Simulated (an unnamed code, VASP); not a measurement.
**Cross-check of Te (Tellurium) between VASP and the unnamed code**

One calculation is typed for both programs; each brings its own data sets. How far apart do they land? The cell is taken from a series of runs on this material, whose earlier steps may have relaxed, scaled, displaced or heated it; both programs get it as it stands.

Main program and level: unnamed code; plane waves, with VASP 6.6.1 beside it; LDA.

## (1) The starting structure

Symmetry: P3_121, No. 152, trigonal system. The conventional cell has a = 4.278 Å, b = 4.278 Å, c = 5.929 Å, α = 90.00°, β = 90.00°, γ = 120.00°. Nearest to Te lie 2 Te at 2.90 Å.

Coordinates:

```cif
data_structure
_symmetry_space_group_name_H-M 'P 1'
_symmetry_Int_Tables_number 1
_cell_length_a 4.2778
_cell_length_b 4.2778
_cell_length_c 5.9288
_cell_angle_alpha 90.000
_cell_angle_beta 90.000
_cell_angle_gamma 120.000
_cell_volume 93.96
loop_
_atom_site_label
_atom_site_type_symbol
_atom_site_fract_x
_atom_site_fract_y
_atom_site_fract_z
_atom_site_occupancy
Te1 Te 0.28617 0.00000 0.33333 1
Te2 Te 0.00000 0.28617 0.66667 1
Te3 Te 0.71383 0.71383 0.00000 1
```

## (2) the unnamed code: zone-centre phonons, LDA

The unnamed code runs on its PAW soft_1 files.

Second derivatives magnify differences that forces hide, and they need a tight electronic threshold.

File input.yaml:

```yaml
crystal:
  lattice:
    - [4.2777942144, 0.0, 0.0]
    - [-2.1388971072, 3.7046784618, 0.0]
    - [0.0, 0.0, 5.9288017746]
  atoms:
    - { symbol: Te, position: [0.2861679452, 0.0, 0.3333333333] }
    - { symbol: Te, position: [0.0, 0.2861679452, 0.6666666667] }
    - { symbol: Te, position: [0.7138320548, 0.7138320548, 0.0] }
kpoints:
  mp_grid: { grid: [12, 12, 8] }
hamiltonian:
  xc: lda
  pseudopotentials: { kind: paw, paw: { folder: soft_1 }, xc_functional: pbe }
scf:
  occupations: { method: methfessel_paxton, width: 0.2 }
output:
  eigenvalues: true
phonons:
  method: dfpt
```

Command:

```bash
dft run input.yaml --threads 4 --pin off --max-ram 16384MiB --backend cpu --events-out ev --progress --plain --runs-dir out
```

Numbers of over 12 decimals in the logs are rounded to 6 here.

Output:

```text
zone centre: on kpoints.mp_grid the ground state, and the responses unless they are solved on pairs of k-points, stand on 320 of the mesh's 1152 k-points, reduced under 2 symmetry operations, with k and −k counted as one. Each operation leaves every solved displacement unchanged or reverses it
Engine: dft, x86_64-unknown-linux-gnu
Pseudopotentials: kind: paw
Pseudopotential: Te, paw, valence charge 16, recommended cutoff 420 eV (normal), soft_1/Te.paw
Functional definition: SPW92
  exchange = slater_x
  correlation = pw_c
Crystal: 3 atoms, lattice volume = 93.959 Å³
Basis set: ecut = 420 eV, 1837 PW (Γ), exchange–correlation on 60×60×96 points (8 copies of the dense FFT grid, shifted against one another)
Bands: 29, of which v1, the nominal top of the filled ones, is band 24 counted from 1 (23 counted from 0)
Symmetry: 6 space group operations
k-points: 320 of 1152 (irreducible under 2 space group operations, time reversal used)
Non-local potential: Te, projectors of the file, l = 0: 2, l = 1: 2, l = 2: 2, l = 3: 1
PAW form: soft (Blöchl's): semilocal exchange-correlation on the pseudo side does not see the compensation charge
PAW frozen core: Te, regenerated for the run's functional, and the local potential with it (the file was generated under x = pbe(κ = 0.804, μ = 0.219515), c = pbe(β = 0.066725))
PAW one-centre angular grid: Te, 590 points (default); XC on 64 Gauss nodes
Initial density: superposition of atomic densities (chi_scale 0.1, normalization cell)
Initial wavefunctions: pseudopotential atomic-orbital guess
Functional: x = slater, c = lda
SCF iter   1: F=—  HF=-20481.851396 eV  |F-HF|=—  |Δ(HF+E_count)|=         —  Δρ=1.44e-2  dr2=1.34e-1  ethr=3.10e-3  ⟨swp⟩=8.8  Hψ=46004  notcnv=0
preconditioner: auto → Resta (q_TF=auto, 2.439 Å⁻¹)  ε∞=4.4  [insulator: Δε(μ)=0.195 eV  Ē_g=8.813 eV  σ=0.200 eV  W_gap=0.53  n_scr=22 (ndim 8)  ℏωp=16.3 eV  f_vac=0.001  D(μ)=-0.04/eV (n_scr^D=0)  ε∞_Penn≈4.4]
SCF iter   2: F=—  HF=-20481.824967 eV  |F-HF|=—  |Δ(HF+E_count)|=   2.64e-2  S|Δr|=    0.00e0  Δρ=8.09e-3  dr2=4.29e-2  ethr=2.80e-4  ⟨swp⟩=1.1  Hψ=11875  notcnv=0  defer=2
SCF iter   3: F=—  HF=-20481.815287 eV  |F-HF|=—  |Δ(HF+E_count)|=   9.68e-3  S|Δr|=    0.00e0  Δρ=7.15e-4  dr2=4.94e-4  ethr=8.95e-5  ⟨swp⟩=2.1  Hψ=13179  notcnv=0  defer=2
SCF iter   4: F=—  HF=-20481.815319 eV  |F-HF|=—  |Δ(HF+E_count)|=   3.23e-5  S|Δr|=    0.00e0  Δρ=2.12e-4  dr2=4.97e-5  ethr=1.03e-6  ⟨swp⟩=2.9  Hψ=18277  notcnv=0  defer=2
SCF iter   5: F=—  HF=-20481.815323 eV  |F-HF|=—  |Δ(HF+E_count)|=   3.38e-6  S|Δr|=    0.00e0  Δρ=6.77e-5  dr2=5.78e-6  ethr=1.04e-7  ⟨swp⟩=2.0  Hψ=14121  notcnv=0  defer=2
SCF iter   6: F=—  HF=-20481.815323 eV  |F-HF|=—  |Δ(HF+E_count)|=   5.62e-8  S|Δr|=    0.00e0  Δρ=1.54e-5  dr2=1.90e-7  ethr=1.21e-8  ⟨swp⟩=2.3  Hψ=15998  notcnv=0  defer=2
SCF iter   7: F=—  HF=-20481.815327 eV  |F-HF|=—  |Δ(HF+E_count)|=   4.64e-6  S|Δr|=    0.00e0  Δρ=2.15e-6  dr2=4.06e-9  ethr=3.95e-10  ⟨swp⟩=2.2  Hψ=12299  notcnv=0  defer=2
SCF iter   8: F=—  HF=-20481.815327 eV  |F-HF|=—  |Δ(HF+E_count)|=   1.72e-9  S|Δr|=    0.00e0  Δρ=5.85e-7  dr2=2.36e-10  ethr=8.45e-12  ⟨swp⟩=2.0  Hψ=16966  notcnv=0  defer=2
SCF iter   9: F=-20481.815327 eV  HF=-20481.815327 eV  |F-HF|=0.00e0  |Δ(HF+E_count)|=  2.91e-11  S|Δr|=    0.00e0  Δρ=1.12e-7  dr2=9.32e-12  ethr=1.00e-12  ⟨swp⟩=8.4  Hψ=58140  notcnv=0
SCF 1 converged in 9 iterations: F = -20481.815327 eV  dr2 = 9.32e-12
  greatest PAW one-centre occupation: 0.999 electrons in one spin orbital (limit 2), on the Te atom at site 2 (counted from 0), in its partial waves of l = 2
DFPT response loops at Γ: preconditioner auto → Kerker (q_TF=auto, 2.439 Å⁻¹) (partly filled bands, converged f_vac=0.009); β = 1.00, the filter's whole step (`scf.mixing.beta` (0.50) is not read by the response loops under this deck's `scf.mixing.preconditioner`; to damp them name `kerker` or `kerker_dos`, under which they read `scf.mixing.beta`, and type it under 1.00, their step now; both keys bind the ground state too); Broyden in place of MSR1
SCF converged after 9 iterations
Stability not checked: this state was not tested for a lower state beside it, because cold or Methfessel-Paxton smearing, or corrected tetrahedra, fill the levels in a way that the test cannot read (fill_not_monotonic; see scf.lower_state_search)
Free energy (F): -20481.815327 eV
Harris-Foulkes:  -20481.815327 eV  (|F-HF|=0.00e0)
Internal energy: -20481.818940 eV  (E = F + TS)
E sigma→0 (E₀):  -20481.816230 eV
Entropy (-TS):   0.003612 eV (1.204 meV/atom)
Fermi energy:    9.762107 eV
Step filling:    the computed levels leave a gap of 0.0000 eV = 0.0 smearing widths at the electron count; against every level under it full and every level over it empty, smearing changes F+E_penalty+E_count by +0.504 meV and its σ→0 estimate by -0.399 meV
--- Per-component energies (eV) ---
  E_band       = -757.468893
  E_kinetic    = 520.337915
  E_local      = -4679.549208  (includes V_loc(G=0)·N_el)
  E_nonlocal   = 210.572089
  E_hartree    = 2342.226578
  E_xc         = -367.951223
  E_vxc        = -309.913480  (∫ρ·V_xc dr)
  E_paw        = -13549.542797  (= ΣΔE_a)
  E_vpaw       = -1183.369402  (= ΣTr[D̂ρ^β])
  E_aug_tail   = 0.000216  (compensation charges beyond the density's cutoff)
  E_ewald      = -4959.948436
  E_core_change = 2.035927  (= ΣΔE_core)
  E_smearing   = 0.003612  (= −TS)
  E_closure    = -0.000000  (closes the sum)
  Σ components = -20481.815327   (vs F -20481.815327, Δ=0.00e0)
--- Band table (eV; the first three rows and the last of 320) ---
  k-point 0: bands = [... 20 lower, 7.1231, 7.9195, 7.9195, 8.5453, 10.7413, 10.7413, 11.4307, 14.5822, ... 1 higher]
  k-point 1: bands = [... 20 lower, 7.2494, 7.9847, 8.1067, 8.5753, 10.5975, 10.6266, 11.2564, 14.1189, ... 1 higher]
  k-point 2: bands = [... 20 lower, 7.2085, 8.1718, 8.4465, 8.6637, 10.2876, 10.3491, 10.8412, 13.7233, ... 1 higher]
  k-point 319: bands = [... 20 lower, 4.9225, 8.1978, 8.5681, 9.4546, 10.3447, 11.2776, 11.3346, 14.6614, ... 1 higher]
--- Phonons (Γ-DFPT): 3 representative perturbations + reference, on 320 of 1152 k-points (Σ response iterations 9) ---
  k mesh reduced under 2 symmetry operations, with k and −k counted as one. Each operation leaves every solved displacement unchanged or reverses it
  ASR residual: 1.151e-4 → 0.000e0 eV/Å²; symmetrization residual: 2.342e-6 eV/Å²
  ASR residual per site (eV/Å²): 1.15e-4 1.15e-4 1.15e-4
  Γ frequencies (cm⁻¹): 0.00 0.00 0.00 81.48 81.48 89.76 96.90 126.76 126.76
  non-analytic LO–TO correction: not included (Born effective charges unavailable; polar crystals: no LO–TO splitting at Γ)
```

Wall time 97 s (4 threads of AMD EPYC 7R43 (Zen 3), shared host); peak memory 2.5 GiB.

(Part 1 of 2 ends here.)

[Lines on the potential files, build, host, timing and source positions are cut from VASP's logs without a mark.]

[Logs are printed without paths, hosts, clocks, repeated set-up lines and the standing remarks that a program may print on its own settings, such as how far it seeks lower states.]

[Hosts, paths, dates, database ids (printed as entryN), source tags and the programs' standing remarks are cut or masked in the printed files.]

[VASP runs that did not converge can be left out without a line of their own.]
